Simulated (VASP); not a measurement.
# PdPtAu (P3m1) in VASP: notebook

PdPtAu is run at these levels: PBEsol; tasks: single point.

All numbers are computed with VASP 6.6.1; they aren't measurements. Logs are shortened: lines on timing, memory, paths and dates and some standing lists are left out, and cuts for length are marked.

### 1 The cell of the first run

The structure is trigonal, space group P3m1 (No. 156). The conventional cell has a = 2.850 Å, b = 2.850 Å, c = 6.986 Å, α = 90.00°, β = 90.00°, γ = 120.00°. Within 3.7 Å of Pd (site symmetry 3m) lie 3 Pt at 2.78 Å and 6 Pd at 2.85 Å and 3 Au at 2.86 Å. Within 3.7 Å of Pt (site symmetry 3m) lie 3 Pd at 2.78 Å and 6 Pt at 2.85 Å and 3 Au at 2.91 Å. Au (site symmetry 3m) has 6 Au at 2.85 Å and 3 Pd at 2.86 Å and 3 Pt at 2.91 Å within 3.8 Å.

### 2 Single point, PBEsol

Input file INCAR:

```
ALGO     = Normal         # electronic algorithm
EDIFF    = 1E-6           # SCF threshold, eV
ENCUT    = 500            # plane-wave cutoff, eV
GGA      = PS             # functional
GGA_COMPAT= F            
ISIF     = 2              # what is computed and relaxed
ISMEAR   = -1             # smearing method
LASPH    = T              # aspherical terms in the spheres
LCHARG   = T              # write CHGCAR
LELF     = T              # ELF
LREAL    = F              # projectors in reciprocal space
LVHAR    = T            
LWAVE    = F              # write WAVECAR
NBANDS   = 22             # bands
NELM     = 120            # most SCF steps
PREC     = Accurate       # precision mode
SIGMA    = 0.15           # smearing width, eV
```

Input file KPOINTS:

```
k-points
0
Gamma
  3 3 1
```

Input file POSCAR:

```
PdPtAu
1.0
    2.8495180000      0.0000000000      0.0000000000
   -1.4247590000      2.4677550000      0.0000000000
    0.0000000000      0.0000000000      6.9863810000
Pd Pt Au
1 1 1
Direct
    0.0000000000      0.0000000000      0.3379550000
    0.6666666667      0.3333333333      0.6590910000
    0.3333333333      0.6666666667      0.0029540000
```

Potentials or basis: VASP PAW PBE potentials, release 64 (Pd, Pt, Au).

Run with:

```
cat potpaw_PBE.64/Pd/POTCAR potpaw_PBE.64/Pt/POTCAR potpaw_PBE.64/Au/POTCAR > POTCAR
mpirun -np 1 vasp_std > vasp.out
```

OUTCAR:

```text
EDIFF = 1E-6
   ENCUT = 500
   GGA = PS
   ISIF = 2
   ISMEAR = -1
   LASPH = T
   LREAL = F
   NELM = 120
   PREC = Accurate

 ion  position               nearest neighbor table
   1  0.000  0.000  0.338-   2 2.78   2 2.78   2 2.78   3 2.86   3 2.86   3 2.86
   2  0.667  0.333  0.659-   1 2.78   1 2.78   1 2.78   3 2.91   3 2.91   3 2.91
   3  0.333  0.667  0.003-   1 2.86   1 2.86   1 2.86   2 2.91   2 2.91   2 2.91

  LATTYP: Found a hexagonal cell.
 ALAT       =     2.8495180000
 C/A-ratio  =     2.4517764057

  Lattice vectors:

 A1 = (   2.8495180000,   0.0000000000,   0.0000000000)
 A2 = (  -1.4247590000,   2.4677550000,   0.0000000000)
 A3 = (   0.0000000000,   0.0000000000,   6.9863810000)

Analysis of symmetry for initial positions (statically):
=====================================================================
 Subroutine PRICEL returns:
 Original cell was already a primitive cell.

 Routine SETGRP: Setting up the symmetry group for a
 hexagonal supercell.

 Subroutine GETGRP returns: Found  6 space group operations
 (whereof  6 operations were pure point group operations)
 out of a pool of 24 trial point group operations.

The static configuration has the point symmetry C_3v.

Analysis of symmetry for dynamics (positions and initial velocities):
=====================================================================
 Subroutine PRICEL returns:
 Original cell was already a primitive cell.

 Routine SETGRP: Setting up the symmetry group for a
 hexagonal supercell.

 Subroutine GETGRP returns: Found  6 space group operations
 (whereof  6 operations were pure point group operations)
 out of a pool of 24 trial point group operations.

The dynamic configuration has the point symmetry C_3v.

 Subroutine INISYM returns: Found  6 space group operations
 (whereof  6 operations are pure point group operations),
 and found     1 'primitive' translations

----------------------------------------------------------------------------------------

                                     Primitive cell

  volume of cell :      49.1276

  direct lattice vectors                    reciprocal lattice vectors
     2.849518000  0.000000000  0.000000000     0.350936544  0.202613306  0.000000000
    -1.424759000  2.467755000  0.000000000     0.000000000  0.405226613  0.000000000
     0.000000000  0.000000000  6.986381000     0.000000000  0.000000000  0.143135623

  length of vectors
     2.849518000  2.849518020  6.986381000     0.405226616  0.405226613  0.143135623

  position of ions in fractional coordinates (direct lattice)
     0.000000000  0.000000000  0.337955000
     0.666666667  0.333333333  0.659091000
     0.333333333  0.666666667  0.002954000

  ion indices of the primitive-cell ions
   primitive index   ion index
                 1           1
                 2           2
                 3           3

----------------------------------------------------------------------------------------

 KPOINTS: k-points

Automatic generation of k-mesh.
 Grid dimensions read from file:
 generate k-points for:    3    3    1

 Generating k-lattice:

  Cartesian coordinates                     Fractional coordinates (reciprocal lattice)
     0.116978848  0.067537769  0.000000000     0.333333333  0.000000000  0.000000000
     0.000000000  0.135075538  0.000000000     0.000000000  0.333333333  0.000000000
     0.000000000  0.000000000  0.143135623     0.000000000  0.000000000  1.000000000

  Length of vectors
     0.135075539  0.135075538  0.143135623

  Shift w.r.t. Gamma in fractional coordinates (k-lattice)
     0.000000000  0.000000000  0.000000000

 Subroutine IBZKPT returns following result:
 ===========================================

 Found      3 irreducible k-points:

 Following reciprocal coordinates:
            Coordinates               Weight
  0.000000  0.000000  0.000000      1.000000
  0.333333  0.000000  0.000000      6.000000
  0.333333  0.333333  0.000000      2.000000
   k-points           NKPTS =      3   k-points in BZ     NKDIM =      3   number of bands    NBANDS=     22
   number of dos      NEDOS =    301   number of ions     NIONS =      3
   total plane-waves  NPLWV =  31104
   dimension x,y,z NGX =    24 NGY =   24 NGZ =   54
   dimension x,y,z NGXF=    48 NGYF=   48 NGZF=  108
   ions per type =               1   1   1
   NGX,Y,Z   is equivalent  to a cutoff of  14.00, 14.00, 12.85 a.u.
   NGXF,Y,Z  is equivalent  to a cutoff of  28.00, 28.00, 25.70 a.u.
 SYSTEM =  unknown system
   PREC   = accura    normal or accurate (medium, high low for compatibility)
   ISTART =      0    job   : 0-new  1-cont  2-samecut
   ICHARG =      2    charge: 1-file 2-atom 10-const
   ISPIN  =      1    spin polarized calculation?
   LNONCOLLINEAR =      F non collinear calculations
   LSORBIT =      F    spin-orbit coupling
   LASPH  =      T    aspherical Exc in radial PAW
   ENCUT  =  500.0 eV  36.75 Ry    6.06 a.u.   5.20  5.20 12.74*2*pi/ulx,y,z
   NELM   =    120;   NELMIN=  2; NELMDL= -5     # of ELM steps
   EDIFF  = 0.1E-05   stopping-criterion for ELM
   LREAL  =      F    real-space projection
   EDIFFG = 0.1E-04   stopping-criterion for IOM
   NSW    =      0    number of steps for IOM
   IBRION =     -1    ionic relax: 0-MD 1-quasi-New 2-CG
   NFREE  =      0    steps in history (QN), initial steepest desc. (CG)
   ISIF   =      2    stress and relaxation
   ISYM   =      2    0-nonsym 1-usesym 2-fastsym
   POTIM  = 0.5000    time-step for ionic-motion
   TEBEG  =    0.0;   TEEND  =   0.0 temperature during run
   PSTRESS=    0.0 pullay stress
   NELECT =      31.0000    total number of electrons
   NUPDOWN=      -1.0000    fix difference up-down
   EMIN   =  10.00;   EMAX   =-10.00  energy-range for DOS
   EFERMI =   0.00;   METHOD = LEGACY
   ISMEAR =    -1;   SIGMA  =   0.15  broadening in eV -4-tet -1-fermi 0-gaus
   EFERMI_NEDOS =   21; number of points for ismear=-14 and -15
   IALGO  =     38    algorithm
   IMIX   =      4    mixing-type and parameters
     AMIX     =   0.40;   BMIX     =  1.00
     AMIX_MAG =   1.60;   BMIX_MAG =  1.00
  volume/ion in A,a.u.               =      16.38       110.51
  Fermi-wavevector in a.u.,A,eV,Ry     =   1.404172  2.653499 26.826575  1.971698
  Thomas-Fermi vector in A             =   2.526760
   LORBIT       =      0    0 simple, 1 ext, 2 COOP (PROOUT), +10 PAW based schemes
   GGA     = PS    functional components
   LHFCALC =     F    Hartree Fock is set to
   AEXX    =    0.0000 exact exchange contribution
   IVDW    =     0    specifies the selected vdW correction
   LEPSILON=     F    determine dielectric tensor
   LRPA    =     F    only Hartree local field effects (RPA)
 non-spin polarized calculation
  energy-cutoff  :      500.00
  volume of cell :       49.13
 maximum number of plane-waves:      1265
 NGX is ok and might be reduce to    24
   NGX = 11   NGY = 11   NGZ = 25

 number of electron      30.9999997 magnetization

 Free energy of the ion-electron system (eV)
  ---------------------------------------------------
  ext. energy  EPLUGINS =         0.00000000
  ---------------------------------------------------
  free energy    TOTEN  =       -16.76243666 eV

  energy without entropy =      -16.44851379  energy(sigma->0) =      -16.60547523

 E-fermi :   8.8859     XC(G=0): -13.0047

 val. band max:        8.8614726572   @ k =   0.3333   0.0000   0.0000
 cond. band min:       9.9979280624   @ k =   0.3333   0.0000   0.0000
 fundamental gap:      1.1364554052
 Fermi energy:         8.8859229144

 k-point     1 :       0.0000    0.0000    0.0000
  band No.  band energies     occupation
      1       0.0994      2.00000
      2       2.1046      2.00000
      3       3.6158      2.00000
      4       4.7635      2.00000
      5       4.7635      2.00000
      6       5.3295      2.00000
[... 14 lines left out ...]
     21      24.3196      0.00000
     22      24.6368      0.00000

 k-point     2 :       0.3333    0.0000    0.0000
  band No.  band energies     occupation
      1       2.4711      2.00000
      2       3.2174      2.00000
      3       3.5071      2.00000
      4       4.3771      2.00000
      5       4.9134      2.00000
      6       5.2954      2.00000
[... 14 lines left out ...]
     21      20.1350      0.00000
     22      21.1255      0.00000

 k-point     3 :       0.3333    0.3333    0.0000
  band No.  band energies     occupation
      1       3.6617      2.00000
      2       3.7253      2.00000
      3       3.9165      2.00000
      4       4.3745      2.00000
      5       4.4103      2.00000
      6       5.1830      2.00000
[... 14 lines left out ...]
     21      17.0306      0.00000
     22      17.5260      0.00000

------------------------ aborting loop because EDIFF is reached ----------------------------------------

  FORCE on cell =-STRESS in cart. coord.  units (eV):
  Direction    XX          YY          ZZ          XY          YZ          ZX
  --------------------------------------------------------------------------------------
  -------------------------------------------------------------------------------------
  Total       -1.2228978     -1.2228978     -6.6248511      0.0000000      0.0000000      0.0000000
  in kB      -39.8818262    -39.8818269   -216.0533452      0.0000000      0.0000000      0.0000000
  external PRESSURE =     -98.6056661 kB  Pullay stress =       0.0000000 kB

 VOLUME and BASIS-vectors are now :
 -----------------------------------------------------------------------------
  energy-cutoff  :      500.00
  volume of cell :       49.13
      direct lattice vectors                 reciprocal lattice vectors
     2.849518000  0.000000000  0.000000000     0.350936544  0.202613306  0.000000000
    -1.424759000  2.467755000  0.000000000     0.000000000  0.405226613  0.000000000
     0.000000000  0.000000000  6.986381000     0.000000000  0.000000000  0.143135623

 POSITION                                       TOTAL-FORCE (eV/Angst)
 -----------------------------------------------------------------------------------
      0.00000      0.00000      2.36108         0.000000     -0.000000      0.231982
      1.42476      0.82258      4.60466        -0.000000      0.000000     -0.027547
     -0.00000      1.64517      0.02064         0.000000     -0.000000     -0.204436
 -----------------------------------------------------------------------------------
    total drift:                               -0.000000     -0.000000     -0.000272

  FREE ENERGIE OF THE ION-ELECTRON SYSTEM (eV)
  ---------------------------------------------------
  free  energy   TOTEN  =       -16.7624366632 eV

  energy  without entropy=      -16.4485137900  energy(sigma->0) =      -16.60547523
```

Run time: 11 s. Hardware: 1 thread of Intel Xeon 6975P-C, shared host; peak memory 0.18 GiB.

What came out:

```yaml
Free_energy: -16.7624 eV
Pressure: -9.9 GPa
Largest_force: 0.232 eV/Å
```

Forces in eV/Å, atoms in the order of the input:
```
Pd   0.000  0.000  0.232
Pt   0.000  0.000 -0.028
Au   0.000  0.000 -0.204
```

Stress tensor (GPa, compression positive):
```
 -3.99   0.00   0.00
  0.00  -3.99   0.00
  0.00   0.00 -21.61
```

Caveat: the k points lie up to 0.90 Å⁻¹ apart; the PAW data sets were made with another functional, which shifts forces and pressure a little; spin-orbit coupling is left out, which moves the levels of the heavy elements.

### 3 Single point, PBEsol

Input file INCAR:

```
SYSTEM = PdPtAu
ALGO = Normal
EDIFF = 1E-6
ENCUT = 500
GGA = PS
GGA_COMPAT = .FALSE.
ISIF = 2
ISMEAR = -1
LASPH = .TRUE.
LCHARG = .FALSE.
LREAL = .FALSE.
LWAVE = .FALSE.
NBANDS = 22
NELM = 120
PREC = Accurate
SIGMA = 0.15
```

Input file KPOINTS:

```
k-points
0
G
  4 4 2
  0 0 0
```

POSCAR is that of step 2.

Potentials or basis: VASP PAW PBE potentials, release 64 (Pd, Pt, Au).

Run with:

```
cat potpaw_PBE.64/Pd/POTCAR potpaw_PBE.64/Pt/POTCAR potpaw_PBE.64/Au/POTCAR > POTCAR
mpirun -np 1 vasp_std > vasp.out
```

OUTCAR:

```text
SYSTEM = PdPtAu
   EDIFF = 1E-6
   ENCUT = 500
   GGA = PS
   ISIF = 2
   ISMEAR = -1
   LASPH = .TRUE.
   LREAL = .FALSE.
   NELM = 120
   PREC = Accurate

 ion  position               nearest neighbor table
   1  0.000  0.000  0.338-   2 2.78   2 2.78   2 2.78   3 2.86   3 2.86   3 2.86
   2  0.667  0.333  0.659-   1 2.78   1 2.78   1 2.78   3 2.91   3 2.91   3 2.91
   3  0.333  0.667  0.003-   1 2.86   1 2.86   1 2.86   2 2.91   2 2.91   2 2.91

  LATTYP: Found a hexagonal cell.
 ALAT       =     2.8495180000
[... 375 lines left out ...]

  FORCE on cell =-STRESS in cart. coord.  units (eV):
  Direction    XX          YY          ZZ          XY          YZ          ZX
  --------------------------------------------------------------------------------------
  -------------------------------------------------------------------------------------
  Total       -3.8974282     -3.8974283     -1.8716758      0.0000000      0.0000000      0.0000000
  in kB     -127.1051058   -127.1051082    -61.0401373      0.0000000      0.0000000      0.0000000
  external PRESSURE =    -105.0834504 kB  Pullay stress =       0.0000000 kB

 VOLUME and BASIS-vectors are now :
 -----------------------------------------------------------------------------
  energy-cutoff  :      500.00
  volume of cell :       49.13
      direct lattice vectors                 reciprocal lattice vectors
     2.849518000  0.000000000  0.000000000     0.350936544  0.202613306  0.000000000
    -1.424759000  2.467755000  0.000000000     0.000000000  0.405226613  0.000000000
     0.000000000  0.000000000  6.986381000     0.000000000  0.000000000  0.143135623

 POSITION                                       TOTAL-FORCE (eV/Angst)
 -----------------------------------------------------------------------------------
      0.00000      0.00000      2.36108        -0.000000      0.000000     -0.270435
      1.42476      0.82258      4.60466        -0.000000      0.000000      0.265713
     -0.00000      1.64517      0.02064         0.000000     -0.000000      0.004722
 -----------------------------------------------------------------------------------
    total drift:                                0.000000     -0.000000      0.000160

  FREE ENERGIE OF THE ION-ELECTRON SYSTEM (eV)
  ---------------------------------------------------
  free  energy   TOTEN  =       -16.9386782501 eV

  energy  without entropy=      -16.7033747322  energy(sigma->0) =      -16.82102649
```

stdout:

```text
POSCAR found type information on POSCAR PdPtAu
 POSCAR found :  3 types and       3 ions
 scaLAPACK will be used
 -----------------------------------------------------------------------------
|                                                                             |
|                                                                             |
|     You enforced a specific xc type in the INCAR file but a different       |
|     I HOPE YOU KNOW WHAT YOU ARE DOING!                                     |
|                                                                             |
 -----------------------------------------------------------------------------

 LDA part: xc-table for (Slater+PW92), standard interpolation
 POSCAR, INCAR and KPOINTS ok, starting setup
 FFT: planning ... GRIDC
 FFT: planning ... GRID_SOFT
 FFT: planning ... GRID
 WAVECAR not read
 entering main loop
```

It took 13 s on 1 thread of Intel Xeon 6975P-C, shared host; peak memory 0.18 GiB.

Results:

```yaml
Free_energy: -16.9387 eV
Pressure: -10.5 GPa
Largest_force: 0.270 eV/Å
```

Forces on the atoms (eV/Å):
```
Pd   0.000  0.000 -0.270
Pt   0.000  0.000  0.266
Au   0.000  0.000  0.005
```

Levels at points of the mesh, in eV from the Fermi level:
| k point | band 11 | band 12 | band 13 | band 14 | band 15 | band 16 | band 17 | band 18 | band 19 | band 20 |
| --- | --- | --- | --- | --- | --- | --- | --- | --- | --- | --- |
| (0.00, 0.00, 0.00) | -2.72 | -2.47 | -2.10 | -2.10 | -1.23 | -1.23 | -0.59 | -0.59 | 8.95 | 9.94 |
| (0.50, 0.00, 0.00) | -1.62 | -0.34 | -0.28 | -0.15 | 0.14 | 1.67 | 1.72 | 2.48 | 5.12 | 6.08 |
| (0.00, 0.00, 0.50) | -2.80 | -2.38 | -2.38 | -1.38 | -1.38 | -0.31 | -0.31 | -0.06 | 5.04 | 14.61 |
| (0.50, 0.00, 0.50) | -1.59 | -0.83 | -0.55 | -0.17 | -0.15 | 0.11 | 2.20 | 2.70 | 4.81 | 8.12 |

Caveat: the k points lie up to 0.64 Å⁻¹ apart; the PAW data sets were made with another functional, which shifts forces and pressure a little; spin-orbit coupling is left out, which moves the levels of the heavy elements.
